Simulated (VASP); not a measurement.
# MnO (Fm-3m) in VASP: phonons with PBEsol+U

Aim: the phonons of MnO with PBEsol+U.

Everything below comes from runs of VASP 6.6.1. Logs are shortened: lines on timing, memory, paths and dates and some standing lists are left out, and cuts for length are marked.

## 1. The cell of the first run

It takes space group Fm-3m (No. 225, cubic). The conventional cell has a = 4.446 Å, b = 4.446 Å, c = 4.446 Å, α = 90.00°, β = 90.00°, γ = 90.00°. Mn (site symmetry m-3m) has 6 O at 2.22 Å within 2.9 Å. O (site symmetry m-3m) has 6 Mn at 2.22 Å within 2.9 Å.

## 2. Phonons, PBEsol+U, collinear spin, ferromagnetic start

Contents of INCAR:

```
PREC = Accurate ; ENCUT = 520
EDIFF = 1E-8 ; ISMEAR = 0
SIGMA = 0.15 ; LREAL = F
LASPH = T ; NELM = 150
ALGO = Normal ; ISIF = 2
LWAVE = F ; LCHARG = F
ISPIN = 2 ; MAGMOM = 4.69 0.2
LORBIT = 11 ; LMAXMIX = 4
LDAU = T ; LDAUTYPE = 2
LDAUL = 2 -1 ; LDAUU = 3.9 0
LDAUJ = 0 0 ; LDAUPRINT = 1
GGA = PS ; IBRION = 6
NFREE = 2 ; POTIM = 0.015
NSW = 1
```

Contents of KPOINTS:

```
Automatic mesh
0
Gamma
  14 14 14
```

Contents of POSCAR:

```
MnO
1.0
    0.0000000000      2.2230000000      2.2230000000
    2.2230000000      0.0000000000      2.2230000000
    2.2230000000      2.2230000000      0.0000000000
Mn O
1 1
Direct
    0.0000000000      0.0000000000      0.0000000000
    0.5000000000      0.5000000000      0.5000000000
```

Potentials or basis: VASP PAW PBE potentials, release 64 (Mn_pv, O).

Run with:

```console
> cat potpaw_PBE.64/Mn_pv/POTCAR potpaw_PBE.64/O/POTCAR > POTCAR
> mpirun -np 1 vasp_std > vasp.out
```

OUTCAR:

```text
PREC = Accurate
   ENCUT = 520
   EDIFF = 1E-8
   ISMEAR = 0
   LREAL = F
   LASPH = T
   NELM = 150
   ISIF = 2
   ISPIN = 2
   LORBIT = 11
   GGA = PS
   IBRION = 6
   NFREE = 2
   POTIM = 0.015
   NSW = 1

 ion  position               nearest neighbor table
   1  0.000  0.000  0.000-   2 2.22   2 2.22   2 2.22   2 2.22   2 2.22   2 2.22
   2  0.500  0.500  0.500-   1 2.22   1 2.22   1 2.22   1 2.22   1 2.22   1 2.22

  LATTYP: Found a face centered cubic cell.
 ALAT       =     4.4460000000

  Lattice vectors:

 A1 = (   0.0000000000,   2.2230000000,   2.2230000000)
 A2 = (   2.2230000000,   0.0000000000,   2.2230000000)
 A3 = (   2.2230000000,   2.2230000000,   0.0000000000)

Analysis of symmetry for initial positions (statically):
=====================================================================
 Subroutine PRICEL returns:
 Original cell was already a primitive cell.

 Routine SETGRP: Setting up the symmetry group for a
 face centered cubic supercell.

 Subroutine GETGRP returns: Found 48 space group operations
 (whereof 48 operations were pure point group operations)
 out of a pool of 48 trial point group operations.

The static configuration has the point symmetry O_h .

Analysis of symmetry for dynamics (positions and initial velocities):
=====================================================================
 Subroutine PRICEL returns:
 Original cell was already a primitive cell.

 Routine SETGRP: Setting up the symmetry group for a
 face centered cubic supercell.

 Subroutine GETGRP returns: Found 48 space group operations
 (whereof 48 operations were pure point group operations)
 out of a pool of 48 trial point group operations.

The dynamic configuration has the point symmetry O_h .

Analysis of structural, dynamic, and magnetic symmetry:
=====================================================================
 Subroutine PRICEL returns:
 Original cell was already a primitive cell.

 Routine SETGRP: Setting up the symmetry group for a
 face centered cubic supercell.

 Subroutine GETGRP returns: Found 48 space group operations
 (whereof 48 operations were pure point group operations)
 out of a pool of 48 trial point group operations.

The overall configuration has the point symmetry O_h .

 Subroutine INISYM returns: Found 48 space group operations
 (whereof 48 operations are pure point group operations),
 and found     1 'primitive' translations

----------------------------------------------------------------------------------------

                                     Primitive cell

  volume of cell :      21.9709

  direct lattice vectors                    reciprocal lattice vectors
     0.000000000  2.223000000  2.223000000    -0.224921278  0.224921278  0.224921278
     2.223000000  0.000000000  2.223000000     0.224921278 -0.224921278  0.224921278
     2.223000000  2.223000000  0.000000000     0.224921278  0.224921278 -0.224921278

  length of vectors
     3.143796749  3.143796749  3.143796749     0.389575080  0.389575080  0.389575080

  position of ions in fractional coordinates (direct lattice)
     0.000000000  0.000000000  0.000000000
     0.500000000  0.500000000  0.500000000

  ion indices of the primitive-cell ions
   primitive index   ion index
                 1           1
                 2           2

----------------------------------------------------------------------------------------

 KPOINTS: Automatic mesh

Automatic generation of k-mesh.
 Grid dimensions read from file:
 generate k-points for:   14   14   14

 Generating k-lattice:

  Cartesian coordinates                     Fractional coordinates (reciprocal lattice)
    -0.016065806  0.016065806  0.016065806     0.071428571  0.000000000  0.000000000
[... 75 lines left out ...]
   EFERMI_NEDOS =   21; number of points for ismear=-14 and -15
   IALGO  =     38    algorithm
   IMIX   =      4    mixing-type and parameters
     AMIX     =   0.40;   BMIX     =  1.00
     AMIX_MAG =   1.60;   BMIX_MAG =  1.00
  volume/ion in A,a.u.               =      10.99        74.13
  Fermi-wavevector in a.u.,A,eV,Ry     =   1.559708  2.947420 33.098734  2.432688
  Thomas-Fermi vector in A             =   2.663027
   LORBIT       =     11    0 simple, 1 ext, 2 COOP (PROOUT), +10 PAW based schemes
 LDA+U is selected, type is set to LDAUTYPE =  2
   angular momentum for each species LDAUL =     2   -1
   U (eV)           for each species LDAUU =   3.9  0.0
   J (eV)           for each species LDAUJ =   0.0  0.0
   GGA     = PS    functional components
   LHFCALC =     F    Hartree Fock is set to
   AEXX    =    0.0000 exact exchange contribution
   IVDW    =     0    specifies the selected vdW correction
   LEPSILON=     F    determine dielectric tensor
   LRPA    =     F    only Hartree local field effects (RPA)
 finite differences with symmetry
 spin polarized calculation
 Gauss-broadening in eV      SIGMA  =   0.15
  energy-cutoff  :      520.00
  volume of cell :       21.97
 maximum number of plane-waves:       609
   NGX = 11   NGY = 11   NGZ = 11

--------------------------------------- Ionic step        1  -------------------------------------------

 number of electron      18.9999991 magnetization       5.0000039

 Free energy of the ion-electron system (eV)
  ---------------------------------------------------
  ext. energy  EPLUGINS =         0.00000000
  ---------------------------------------------------
  free energy    TOTEN  =       -16.24591507 eV

  energy without entropy =      -16.24581258  energy(sigma->0) =      -16.24586382

------------------------ aborting loop because EDIFF is reached ----------------------------------------

  FORCE on cell =-STRESS in cart. coord.  units (eV):
  Direction    XX          YY          ZZ          XY          YZ          ZX
  --------------------------------------------------------------------------------------
  -------------------------------------------------------------------------------------
  Total        0.1599004      0.1599004      0.1599004      0.0000000     -0.0000000      0.0000000
  in kB       11.6603532     11.6603532     11.6603532      0.0000000     -0.0000000      0.0000000
  external PRESSURE =      11.6603532 kB  Pullay stress =       0.0000000 kB
[... 125 lines left out ...]
  FREE ENERGIE OF THE ION-ELECTRON SYSTEM (eV)
  ---------------------------------------------------
  free  energy   TOTEN  =       -16.2455091597 eV

  energy  without entropy=      -16.2454067093  energy(sigma->0) =      -16.24545793

atom =   1  type =  1  l = 2

 onsite density matrix

spin component  1

  0.9392  0.0000  0.0000 -0.0000  0.0000
  0.0000  0.9392 -0.0000 -0.0000 -0.0000
  0.0000 -0.0000  0.9763  0.0000  0.0000
 -0.0000 -0.0000  0.0000  0.9392 -0.0000
  0.0000 -0.0000  0.0000 -0.0000  0.9763

spin component  2

  0.0195 -0.0000 -0.0000  0.0000 -0.0000
 -0.0000  0.0194 -0.0000  0.0000  0.0000
 -0.0000 -0.0000  0.0739  0.0000 -0.0000
  0.0000  0.0000  0.0000  0.0195  0.0000
 -0.0000  0.0000 -0.0000  0.0000  0.0739

 occupancies and eigenvectors

  o =  0.0194  v =  0.0000  0.0000  0.0000  0.0000  0.0000 -0.0000 -1.0000 -0.0000  0.0000 -0.0000      0.0000  0.0000  0.0000  0.0000  0.0000  0.0000  0.0000  0.0000  0.0000  0.0000
  o =  0.0195  v =  0.0000  0.0000  0.0000  0.0000  0.0000  0.0001 -0.0000 -0.0000 -1.0000  0.0000      0.0000  0.0000  0.0000  0.0000  0.0000  0.0000  0.0000  0.0000  0.0000  0.0000
  o =  0.0195  v =  0.0000  0.0000  0.0000  0.0000  0.0000  1.0000 -0.0000  0.0000  0.0001  0.0000      0.0000  0.0000  0.0000  0.0000  0.0000  0.0000  0.0000  0.0000  0.0000  0.0000
  o =  0.0739  v =  0.0000  0.0000  0.0000  0.0000  0.0000 -0.0000 -0.0000  0.8660  0.0000  0.5000      0.0000  0.0000  0.0000  0.0000  0.0000  0.0000  0.0000  0.0000  0.0000  0.0000
  o =  0.0739  v =  0.0000  0.0000  0.0000  0.0000  0.0000  0.0000  0.0000 -0.5000  0.0000  0.8660      0.0000  0.0000  0.0000  0.0000  0.0000  0.0000  0.0000  0.0000  0.0000  0.0000
  o =  0.9392  v =  0.0000 -1.0000 -0.0000  0.0000 -0.0000  0.0000  0.0000  0.0000  0.0000  0.0000      0.0000  0.0000  0.0000  0.0000  0.0000  0.0000  0.0000  0.0000  0.0000  0.0000
  o =  0.9392  v =  1.0000  0.0000  0.0000  0.0000  0.0000  0.0000  0.0000  0.0000  0.0000  0.0000      0.0000  0.0000  0.0000  0.0000  0.0000  0.0000  0.0000  0.0000  0.0000  0.0000
  o =  0.9392  v =  0.0000 -0.0000 -0.0000 -1.0000  0.0000  0.0000  0.0000  0.0000  0.0000  0.0000      0.0000  0.0000  0.0000  0.0000  0.0000  0.0000  0.0000  0.0000  0.0000  0.0000
  o =  0.9763  v =  0.0000  0.0000 -0.5000  0.0000  0.8660  0.0000  0.0000  0.0000  0.0000  0.0000      0.0000  0.0000  0.0000  0.0000  0.0000  0.0000  0.0000  0.0000  0.0000  0.0000
  o =  0.9763  v =  0.0000 -0.0000  0.8660  0.0000  0.5000  0.0000  0.0000  0.0000  0.0000  0.0000      0.0000  0.0000  0.0000  0.0000  0.0000  0.0000  0.0000  0.0000  0.0000  0.0000

--------------------------------------- Ionic step        5  -------------------------------------------

 number of electron      18.9999992 magnetization       4.9999997

 Free energy of the ion-electron system (eV)
  ---------------------------------------------------
  ext. energy  EPLUGINS =         0.00000000
  ---------------------------------------------------
  free energy    TOTEN  =       -16.24550916 eV

  energy without entropy =      -16.24540671  energy(sigma->0) =      -16.24545793

 E-fermi :   6.9921     XC(G=0): -12.0437

 val. band max:        6.8733799553   @ k =   0.0000   0.0000   0.0000
 cond. band min:       7.2885638998   @ k =   0.0714   0.0000   0.0000
 fundamental gap:      0.4151839445
 Fermi energy:         6.9920799934

 spin component 1

 k-point     1 :       0.0000    0.0000    0.0000
  band No.  band energies     occupation
      1     -42.8088      1.00000
      2     -42.8088      1.00000
      3     -42.8087      1.00000
      4     -12.5438      1.00000
      5       2.5929      1.00000
      6       2.5929      1.00000
      7       2.5953      1.00000
      8       2.9239      1.00000
      9       2.9322      1.00000
     10       3.9444      1.00000
     11       3.9444      1.00000
     12       3.9504      1.00000
[... 882 lines left out ...]
  FREE ENERGIE OF THE ION-ELECTRON SYSTEM (eV)
  ---------------------------------------------------
  free  energy   TOTEN  =       -16.2455091598 eV

  energy  without entropy=      -16.2454067099  energy(sigma->0) =      -16.24545793

 INTERNAL STRAIN TENSORS FROM DISPLACED ATOMS
 ============================================

 INTERNAL STRAIN TENSOR FOR ION    1 for displacements in x,y,z  (eV/Angst):
          X           Y           Z          XY          YZ          ZX
  --------------------------------------------------------------------------------
  x     0.00000     0.00000     0.00000     0.00000     0.00000     0.00000
  y     0.00000     0.00000     0.00000     0.00000     0.00000     0.00000
  z     0.00000     0.00000     0.00000     0.00000     0.00000     0.00000

 INTERNAL STRAIN TENSOR FOR ION    2 for displacements in x,y,z  (eV/Angst):
          X           Y           Z          XY          YZ          ZX
  --------------------------------------------------------------------------------
  x     0.00000     0.00000     0.00000     0.00000     0.00000     0.00000
  y     0.00000     0.00000     0.00000     0.00000     0.00000     0.00000
  z     0.00000     0.00000     0.00000     0.00000     0.00000     0.00000

 Eigenvectors and eigenvalues of the dynamical matrix
 ----------------------------------------------------

   1 f  =    8.434998 THz    52.998654 2PiTHz  281.361237 cm-1    34.884332 meV
             X         Y         Z           dx          dy          dz
      0.000000  0.000000  0.000000     0.473635   -0.000000   -0.000000
      2.223000  2.223000  2.223000    -0.880721   -0.000000   -0.000000
[... 21 lines left out ...]
   6 f/i=    0.012310 THz     0.077346 2PiTHz    0.410617 cm-1     0.050910 meV
             X         Y         Z           dx          dy          dz
      0.000000  0.000000  0.000000    -0.782832    0.263277    0.305826
      2.223000  2.223000  2.223000    -0.420992    0.141585    0.164468

 ELASTIC MODULI CONTR FROM IONIC RELAXATION (kBar)
 Direction    XX          YY          ZZ          XY          YZ          ZX
 --------------------------------------------------------------------------------
 XX           0.0000      0.0000      0.0000      0.0000      0.0000      0.0000
 YY           0.0000      0.0000      0.0000      0.0000      0.0000      0.0000
 ZZ           0.0000      0.0000      0.0000      0.0000      0.0000      0.0000
 XY           0.0000      0.0000      0.0000      0.0000      0.0000      0.0000
 YZ           0.0000      0.0000      0.0000      0.0000      0.0000      0.0000
 ZX           0.0000      0.0000      0.0000      0.0000      0.0000      0.0000
 --------------------------------------------------------------------------------

 total charge

# of ion       s       p       d       tot
------------------------------------------
    1        0.211   6.188   4.956  11.356
    2        1.550   3.433   0.000   4.984
--------------------------------------------------
tot          1.762   9.621   4.956  16.339

 magnetization (x)

# of ion       s       p       d       tot
------------------------------------------
    1        0.032   0.027   4.554   4.613
    2        0.023   0.129   0.000   0.152
--------------------------------------------------
tot          0.055   0.156   4.554   4.765
```

Run time: 2.4 min. Hardware: 1 thread of Intel Xeon 6975P-C (Granite Rapids), shared host; peak memory 0.34 GiB.

Results:

```yaml
Net_moment: 5.00 μB per cell
Site_moments: Mn +4.61; O +0.15 μB
Valence_electrons_inside_the_program's_atomic_spheres: Mn 11.36; O 4.98
Highest_phonon_frequency_at_Γ_LO-TO_splitting_left_out: 281 cm⁻¹
```

Phonon frequencies in cm⁻¹ (negative: imaginary):
| q point | frequencies |
| --- | --- |
| (0.000, 0.000, 0.000) | 0 0 0 281 281 281 |

Eigenvalues of the final occupation matrices:
```tsv
site	spin	trace	eigenvalues
site 1 d	1	4.77	0.94 0.94 0.94 0.98 0.98
site 1 d	2	0.21	0.02 0.02 0.02 0.07 0.07
```

Caveat: the cell stands under pressure or tension, which shifts response properties; the PAW data sets were made with another functional, which shifts forces and pressure a little; a cell with one magnetic atom can't hold antiferromagnetic order, which such compounds often take.
